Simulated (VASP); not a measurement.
Input of a VASP 6.6.1 run:

INCAR

```
  PREC = Accurate
  ENCUT = 520
  EDIFF = 1E-7
  ISMEAR = -1
  SIGMA = 0.1
  LREAL = False
  LASPH = True
  NELM = 80
  ALGO = Fast
  ISIF = 2
  LWAVE = False
  LCHARG = True
  GGA = PE
  LELF = True
  LVHAR = True
  NBANDS = 36
```

Contents of KPOINTS:

```
Automatic mesh
0
Gamma
  2 2 2
```

POSCAR

```
Si4As7
1.0
    6.0308680000      0.0000000000      0.0000000000
    0.0000000000      6.0308680000      0.0000000000
    0.0000000000      0.0000000000      6.0308680000
Si As
4 7
Direct
   -0.0065968945     -0.0063262867     -0.0067748125
    0.4898732653      0.0200999259      0.4874661492
    0.4876893343      0.4901316029      0.0195844114
    0.0197162332      0.4879753628      0.4897296708
    0.1115918969      0.6081341857      0.8785101912
    0.8786751758      0.1118613440      0.6076707366
    0.6078441777      0.8789462810      0.1114007138
    0.4648644275      0.4651975470      0.4647254757
    0.8795131978      0.3808453443      0.1092318718
    0.1094124428      0.8797950809      0.3803888594
    0.3805594817      0.1096755890      0.8793230096
```

Potentials or basis: VASP PAW PBE potentials, release 64 (Si, As).

Command:

```console
$ cat potpaw_PBE.64/Si/POTCAR potpaw_PBE.64/As/POTCAR > POTCAR
$ mpirun -np 1 vasp_std > vasp.out
```

Problem. What does it give for the pressure?

Solution. 0.4 GPa.

Problem. Predict the band gap on the k mesh.

Solution. None (metal or under the smearing width).

Problem. What does it give for the largest force?

Solution. 2.204 eV/Å.

Forces in eV/Å, atoms in the order of the input:
```
Si  -0.017 -0.016 -0.016
Si  -0.079  1.269 -0.157
Si  -0.158 -0.078  1.268
Si   1.268 -0.158 -0.079
As   0.092  0.058 -0.035
As  -0.035  0.093  0.059
As   0.059 -0.034  0.092
As  -1.272 -1.273 -1.272
As   0.063  0.049  0.028
As   0.027  0.063  0.050
As   0.050  0.028  0.062
```

Caveat: the k mesh is coarse (spacing up to 0.52 Å⁻¹), so the values aren't converged.

Run time: the PBE single point behind this (11 atoms in its input) took 2.9 min of wall time on one MPI rank of AMD EPYC 7571. The host was shared with other jobs.
